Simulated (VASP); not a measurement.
# Driving VASP from ASE on C (Graphite), part 3 of 3

Do ASE scripts that read C (Graphite) from different structure formats give one answer, and do several routes find one equilibrium volume? All runs use LDA. Left out of this account: 1 further run (fields: a reference on another mesh). The start is a cell from a database of measured crystal structures.

VASP 6.6.1; LDA; plane waves and PAW (C).

So far. Step 4 (Relaxing cell and atoms (LDA, through ASE)): It ends with forces that vanish by symmetry and a pressure of -0.01 GPa. Step 5 (Equation of state by an ASE loop (LDA)): The fitted volume lies +1.00 % from the relaxed one.

## 6. Relaxation driven by ASE (LDA)

Here ASE drives the relaxation and calls VASP for forces and stress at each step.

run.py

```python
import numpy as np
from ase.calculators.vasp import Vasp
from ase import Atoms
from ase.optimize import BFGS
from ase.filters import FrechetCellFilter

atoms = Atoms(['C', 'C', 'C', 'C'],
              cell=[[2.464, 0.0, 0.0], [-1.232, 2.13388659, 0.0], [0.0, 0.0, 6.711]],
              scaled_positions=[[0.0, 0.0, 0.25], [0.0, 0.0, 0.75], [0.33333333, 0.66666667, 0.25], [0.66666667, 0.33333333, 0.75]],
              pbc=True)

calc = Vasp(
    xc='lda',
    pp='LDA',
    prec='Accurate',
    encut=520,
    ediff=1e-06,
    nelm=100,
    ismear=-1,
    sigma=0.05,
    lreal=False,
    algo='Normal',
    nbands=14,
    lorbit=11,
    lwave=False,
    lcharg=False,
    kpar=4,
    isif=2,
    pp_version='64',
    setups={'C': ''},
    kpts=(11, 11, 4),
    gamma=True,
    txt='vasp.out',
)
atoms.calc = calc

BFGS(FrechetCellFilter(atoms)).run(fmax=0.02, steps=30)
print("cell (A, degrees):", np.round(atoms.cell.cellpar(), 4))
print("volume (A^3):", round(atoms.get_volume(), 4))
print("energy (eV):", round(atoms.get_potential_energy(), 6))
print("Fermi level (eV):", round(calc.get_fermi_level(), 4))
print("forces (eV/A):")
print(np.round(atoms.get_forces(), 4))
print("stress (GPa, Voigt, tension positive):", np.round(atoms.get_stress() * 160.21766, 3))
```

The projector-augmented-wave data sets are C (LDA family, release 64).

Run with:

```console
$ export ASE_VASP_COMMAND="mpirun -np 4 vasp_std"
$ python run.py
```

What it wrote:

```text
Step     Time          Energy          fmax
BFGS:    0 --:--:--      -40.438201        0.466688
BFGS:    1 --:--:--      -40.443508        0.353104
BFGS:    2 --:--:--      -40.450341        0.023295
BFGS:    3 --:--:--      -40.450360        0.023452
BFGS:    4 --:--:--      -40.450426        0.021805
BFGS:    5 --:--:--      -40.450497        0.032990
BFGS:    6 --:--:--      -40.450602        0.050539
BFGS:    7 --:--:--      -40.450672        0.043339
BFGS:    8 --:--:--      -40.450636        0.016643
cell (A, degrees): [  2.4478   2.4478   6.6037  90.      90.     120.    ]
volume (A^3): 34.2672
energy (eV): -40.450636
Fermi level (eV): 4.8738
forces (eV/A):
[[-0.  0.  0.]
 [ 0. -0. -0.]
 [ 0. -0.  0.]
 [-0.  0. -0.]]
stress (GPa, Voigt, tension positive): [ 0.311  0.311 -0.022  0.    -0.    -0.   ]
```

Run time: 34 s. Hardware: 4 MPI ranks of Intel Xeon 6975P-C (Granite Rapids), shared host; peak memory 0.49 GiB; 1.8 min of CPU time.

ASE turned this into the INCAR:

```
ENCUT = 520.000000
SIGMA = 0.050000
EDIFF = 1.00e-06
ALGO = Normal
PREC = Accurate
ISIF = 2
ISMEAR = -1
KPAR = 4
LORBIT = 11
NBANDS = 14
NELM = 100
LCHARG = .FALSE.
LWAVE = .FALSE.
LREAL = .FALSE.
```

ASE turned this into the KPOINTS:

```
KPOINTS created by Atomic Simulation Environment
0
Gamma
11 11 4
0 0 0
```

vasp.out (the last of its runs):

```text
[... set-up lines as in an earlier step ...]
 entering main loop
       N       E                     dE             d eps       ncg     rms          rms(c)
DAV:   1     0.321688142180E+02    0.32169E+02   -0.81441E+03  1344   0.106E+03
DAV:   2    -0.402681898254E+02   -0.72437E+02   -0.65069E+02  1856   0.205E+02
DAV:   3    -0.432761711505E+02   -0.30080E+01   -0.29867E+01  1758   0.387E+01
DAV:   4    -0.433065295580E+02   -0.30358E-01   -0.30344E-01  1654   0.467E+00
DAV:   5    -0.433070775863E+02   -0.54803E-03   -0.54783E-03  1782   0.610E-01    0.940E+00
DAV:   6    -0.411196026480E+02    0.21875E+01   -0.18322E+00  1542   0.890E+00    0.534E+00
DAV:   7    -0.404500149883E+02    0.66959E+00   -0.19699E+00  1548   0.942E+00    0.147E+00
DAV:   8    -0.404524325735E+02   -0.24176E-02   -0.90446E-02  1602   0.197E+00    0.331E-01
DAV:   9    -0.404506614203E+02    0.17712E-02   -0.35613E-03  1734   0.431E-01    0.991E-02
DAV:  10    -0.404506361567E+02    0.25264E-04   -0.36397E-04  1604   0.136E-01    0.347E-02
DAV:  11    -0.404506358999E+02    0.25682E-06   -0.11838E-05  1656   0.268E-02    0.691E-03
DAV:  12    -0.404506358347E+02    0.65157E-07   -0.21513E-07  1160   0.392E-03
   1 F= -.40450636E+02 E0= -.40450636E+02  d E =-.339894E-06
```

Parts of OUTCAR (step 6):

```text
   ENCUT  =  520.0 eV  38.22 Ry    6.18 a.u.   4.55  4.55 12.28*2*pi/ulx,y,z

   NELECT =      16.0000    total number of electrons

 E-fermi :   4.8738

 k-point     1 :       0.0000    0.0000    0.0000
  band No.  band energies     occupation
    ...
      4      -1.7587      2.00000
      5       1.8275      2.00000
      6       1.8275      2.00000
      7       1.8487      2.00000
      8       1.8487      2.00000
      9       8.7750      0.00000
     10      13.2390      0.00000
     11      13.2390      0.00000
     12      13.3002      0.00000
     13      13.3002      0.00000
    ...

  Total       -0.0665727     -0.0665727      0.0047870      0.0000000     -0.0000000      0.0000000
  in kB       -3.1126377     -3.1126377      0.2238190      0.0000000     -0.0000000      0.0000000
  external PRESSURE =      -2.0004854 kB  Pullay stress =       0.0000000 kB

 POSITION                                       TOTAL-FORCE (eV/Angst)
 -----------------------------------------------------------------------------------
      0.00000      0.00000      1.65092        -0.000000      0.000000      0.000000
      0.00000      0.00000      4.95276         0.000000     -0.000000     -0.000000
     -0.00000      1.41325      1.65092         0.000000     -0.000000      0.000000
      1.22391      0.70663      4.95276        -0.000000      0.000000     -0.000000
 -----------------------------------------------------------------------------------
    total drift:                                0.000000     -0.000000      0.000000

  FREE ENERGIE OF THE ION-ELECTRON SYSTEM (eV)
  ---------------------------------------------------
  free  energy   TOTEN  =       -40.4506358347 eV

  energy  without entropy=      -40.4506354948  energy(sigma->0) =      -40.45063566

[... 4 parts as in an earlier step ...]

[... 12 further parts left out ...]
```

Numbers from this step:

* optimizer steps: 8
* volume after bfgs: 8.567 Å³/atom

## 7. The runs together

```
                                                run  atoms     mesh  energy (eV/atom)  pressure (GPa)
               ASE, structure typed into the script      4  11×11×4         -10.10955          -5.784
ASE, structure read from a CIF with its space group      4  10×10×4         -10.11029          -5.770
```

## 8. A single point (LDA, through ASE), changed input

A single point gives energy, forces and stress at these settings. Some settings are moved from the usual, to see what they do.

run.py: that of step 6 with these lines changed.

```diff
@@ -3,4 +3,3 @@
 from ase import Atoms
-from ase.optimize import BFGS
-from ase.filters import FrechetCellFilter
+from ase.dft.bandgap import bandgap
 
@@ -16,3 +15,3 @@
     encut=520,
-    ediff=1e-06,
+    ediff=1e-08,
     nelm=100,
@@ -22,3 +21,3 @@
     algo='Normal',
-    nbands=14,
+    nbands=12,
     lorbit=11,
@@ -28,2 +27,3 @@
     isif=2,
+    nelect=15.5,
     pp_version='64',
@@ -36,5 +36,2 @@
 
-BFGS(FrechetCellFilter(atoms)).run(fmax=0.02, steps=30)
-print("cell (A, degrees):", np.round(atoms.cell.cellpar(), 4))
-print("volume (A^3):", round(atoms.get_volume(), 4))
 print("energy (eV):", round(atoms.get_potential_energy(), 6))
@@ -44 +41,3 @@
 print("stress (GPa, Voigt, tension positive):", np.round(atoms.get_stress() * 160.21766, 3))
+gap, p1, p2 = bandgap(calc, direct=False)
+print("gap on the mesh (eV):", round(gap, 4))
```

What it wrote:

```text
energy (eV): -42.046007
Fermi level (eV): 2.5549
forces (eV/A):
[[ 0. -0.  0.]
 [-0.  0. -0.]
 [-0.  0.  0.]
 [ 0. -0.  0.]]
stress (GPa, Voigt, tension positive): [24.547 24.547 23.261 -0.    -0.    -0.   ]
gap on the mesh (eV): 0.0
```

Elapsed: 4.2 s, on 4 MPI ranks; peak memory 0.48 GiB; 12 s of CPU time.

The INCAR that ASE wrote:

```
ENCUT = 520.000000
NELECT = 15.500000
SIGMA = 0.050000
EDIFF = 1.00e-08
ALGO = Normal
PREC = Accurate
ISIF = 2
ISMEAR = -1
KPAR = 4
LORBIT = 11
NBANDS = 12
NELM = 100
LCHARG = .FALSE.
LWAVE = .FALSE.
LREAL = .FALSE.
```

The KPOINTS that ASE wrote:

```
KPOINTS created by Atomic Simulation Environment
0
Gamma
11 11 4
0 0 0
```

VASP's own log, vasp.out:

```text
[... set-up lines as in an earlier step ...]
 entering main loop
       N       E                     dE             d eps       ncg     rms          rms(c)
DAV:   1     0.419324062194E+02    0.41932E+02   -0.77614E+03  1152   0.113E+03
DAV:   2    -0.403542402552E+02   -0.82287E+02   -0.75069E+02  1688   0.224E+02
DAV:   3    -0.440011236265E+02   -0.36469E+01   -0.36068E+01  1440   0.475E+01
DAV:   4    -0.440473912631E+02   -0.46268E-01   -0.46192E-01  1464   0.624E+00
DAV:   5    -0.440484498017E+02   -0.10585E-02   -0.10583E-02  1432   0.910E-01BRMIX: very serious problems
 the old and the new charge density differ
 old charge density:    16.00000 new   15.50000
BRMIX: very serious problems
 the old and the new charge density differ
BRMIX: very serious problems
 the old and the new charge density differ
 old charge density:    16.00000 new   15.50000
 old charge density:    16.00000 new   15.50000
BRMIX: very serious problems
 the old and the new charge density differ
 old charge density:    16.00000 new   15.50000
    0.910E+00
DAV:   6    -0.426381426062E+02    0.14103E+01   -0.12221E+00  1360   0.789E+00    0.526E+00
DAV:   7    -0.420531361124E+02    0.58501E+00   -0.20111E+00  1352   0.976E+00    0.113E+00
DAV:   8    -0.420530273535E+02    0.10876E-03   -0.10490E-01  1320   0.227E+00    0.284E-01
DAV:   9    -0.420496531561E+02    0.33742E-02   -0.83734E-03  1412   0.661E-01    0.667E-02
DAV:  10    -0.420496552625E+02   -0.21065E-05   -0.42628E-04  1444   0.169E-01    0.561E-02
DAV:  11    -0.420496461070E+02    0.91556E-05   -0.37584E-05  1408   0.483E-02    0.219E-03
DAV:  12    -0.420496459355E+02    0.17153E-06   -0.76021E-07  1460   0.700E-03    0.164E-03
DAV:  13    -0.420496459498E+02   -0.14367E-07   -0.16218E-08  1280   0.114E-03    0.464E-04
DAV:  14    -0.420496459469E+02    0.28909E-08   -0.20052E-08  1344   0.989E-04
   1 F= -.42049646E+02 E0= -.42046007E+02  d E =-.727703E-02
```

Parts of OUTCAR (step 8):

```text
NELECT = 15.500000

 ion  position               nearest neighbor table
   1  0.000  0.000  0.250-   3 1.42   3 1.42   3 1.42
   2  0.000  0.000  0.750-   4 1.42   4 1.42   4 1.42
   3  0.333  0.667  0.250-   1 1.42   1 1.42   1 1.42
   4  0.667  0.333  0.750-   2 1.42   2 1.42   2 1.42

   k-points           NKPTS =     48   k-points in BZ     NKDIM =     48   number of bands    NBANDS=     12

 E-fermi :   2.5549

 k-point     1 :       0.0000    0.0000    0.0000
  band No.  band energies     occupation
    ...
      4      -2.0532      2.00000
      5       1.3458      2.00000
      6       1.3458      2.00000
      7       1.3634      2.00000
      8       1.3634      2.00000
      9       8.8264      0.00000
     10      12.7192      0.00000
     11      12.7202      0.00000
     12      12.7692      0.00000

  Total       -5.4061857     -5.4061856     -5.1228762     -0.0000000      0.0000000      0.0000000
  in kB     -245.4721705   -245.4721693   -232.6082779     -0.0000000      0.0000000      0.0000000
  external PRESSURE =    -241.1842059 kB  Pullay stress =       0.0000000 kB

 POSITION                                       TOTAL-FORCE (eV/Angst)
 -----------------------------------------------------------------------------------
      0.00000      0.00000      1.67775         0.000000     -0.000000      0.000000
      0.00000      0.00000      5.03325        -0.000000      0.000000     -0.000000
     -0.00000      1.42259      1.67775        -0.000000      0.000000      0.000000
      1.23200      0.71130      5.03325         0.000000     -0.000000      0.000000
 -----------------------------------------------------------------------------------
    total drift:                               -0.000000      0.000000      0.000000

  FREE ENERGIE OF THE ION-ELECTRON SYSTEM (eV)
  ---------------------------------------------------
  free  energy   TOTEN  =       -42.0496459469 eV

  energy  without entropy=      -42.0423689185  energy(sigma->0) =      -42.04600743

[... 7 parts as in an earlier step ...]

[... 8 further parts left out ...]
```

The run converged; its settings lie outside those of the reference runs, so its numbers are set aside.

Settings moved from the usual: EDIFF = 1e-08, NELECT = 15.5 and NBANDS = 12.

NELECT differs from the neutral count, so the cell is charged against a uniform background: another system, not a numerical setting.

## 9. What came out

```yaml
energy_ase_structure_typed_into_the_script: -10.10955 eV/atom
energy_ase_structure_read_from_a_cif_with_its_space_group: -10.11029 eV/atom
volume_from_vasp_s_own_relaxation: 8.560 Å³/atom
volume_from_the_fit_of_the_ase_volume_loop: 8.646 Å³/atom
volume_from_bfgs_in_ase: 8.567 Å³/atom
```

What this shows: With the structure read from a CIF with its space group, ASE's run differs from the first script by -0.7 meV an atom, which comes from its other mesh. The routes to the equilibrium volume agree within 1.00 %. VASP's relaxation keeps the plane waves of its start, while ASE starts VASP afresh at each cell, and a loop at fixed shape can't relax anything but the volume. The bonds form layers, and without a dispersion term the spacing between them, and what depends on it, is unreliable.

[Lines on the potential files, build, host, timing and source positions are cut from VASP's logs without a mark.]

[Logs are printed without paths, hosts, clocks, repeated set-up lines and the standing remarks that a program may print on its own settings, such as how far it seeks lower states.]

[Hosts, paths, dates, database ids (printed as entryN), source tags and the programs' standing remarks are cut or masked in the printed files.]

[A measured line is paired with the nearest computed mode of its activity, which favours agreement.]

[In band tables of VASP the shares of atoms and orbitals are scaled to a sum of 1 inside the atoms' spheres.]
